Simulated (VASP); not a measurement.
Runs of VASP 6.6.1 on Ag3Pt4. The cell holds a slab with vacuum, 7 atoms: a = 2.795 Å, b = 2.795 Å, c = 29.239 Å, α = 90.00°, β = 90.00°, γ = 120.00°. 

```tsv
task	level	potentials or basis	U	cell	k mesh	atoms held fixed (from 0)	gap on the mesh (eV)	largest force (eV/Å)	work function (eV)
work function	LDA	VASP PAW LDA potentials, release 64 (Pt, Ag)	-	as given	8 × 8 × 1	-	none	0.48	6.13
work function	PBE	VASP PAW PBE potentials, release 64 (Pt, Ag)	-	as given	11 × 11 × 1	-	none	(b)	(c)
single point	PBEsol+U	VASP PAW PBE potentials, release 64 (Pt, Ag)	Ag d U = 5 eV, Pt d U = 5 eV	as given	8 × 8 × 1	-	none	0.64	-
work function	PW91	VASP PAW PBE potentials, release 64 (Pt, Ag)	-	as given	8 × 8 × 1	-	none	(a)	(d)
work function	BLYP	VASP PAW PBE potentials, release 64 (Pt, Ag)	-	as given	8 × 8 × 1	-	none	0.55	5.46
work function	PBEsol	VASP PAW PBE potentials, release 64 (Pt, Ag)	-	as given	8 × 8 × 1	-	none	0.29	5.87
single point	PBEsol+U	VASP PAW PBE potentials, release 64 (Pt, Ag)	Ag d U = 8 eV, Pt d U = 8 eV	as given	8 × 8 × 1	-	none	0.93	-
single point	PBEsol	VASP PAW PBE potentials, release 64 (Pt, Ag)	-	as given	8 × 8 × 1	-	none	0.29	-
work function	RPBE	VASP PAW PBE potentials, release 64 (Pt, Ag)	-	as given	8 × 8 × 1	-	none	0.25	5.56
relaxation of the atoms	PBEsol	VASP PAW PBE potentials, release 64 (Pt, Ag)	-	atoms relaxed	8 × 8 × 1	[0, 4, 1]	none	-	-
single point	PBEsol+U	VASP PAW PBE potentials, release 64 (Pt, Ag)	Ag d U = 4 eV, Pt d U = 4 eV	as given	8 × 8 × 1	-	none	0.56	-
```

Alike in all rows: no spin polarisation; cutoff (eV) 520; smearing fermi-dirac 0.05 eV.

Fill in the values left out.

(a) 0.12; (b) 0.08; (c) 5.82; (d) 5.78.

Caveats: the PAW data sets were made with another functional, which shifts forces and pressure a little (some runs); U without spin polarisation on a metal has little footing (some runs); the U is typed as a test and isn't derived for this compound (some runs).

A k mesh can miss the band edges, and the runs leave out spin-orbit coupling on Ag, Pt.

A gap of «none» marks a metal or a gap under the smearing width.

Run times: 11 timed runs behind this needed 89 s to 28 min of wall time each (median 3.6 min), on one MPI rank of various Intel Xeon processors. Of these: PBEsol+U single point (3 runs), 3.6 to 4.6 min each; PBEsol single point, 4 min; PBEsol relaxation, 28 min. Launch command: `mpirun -np 1 vasp_std > vasp.out`. This isn't a like-for-like benchmark. The hosts were shared, so the times are rough.
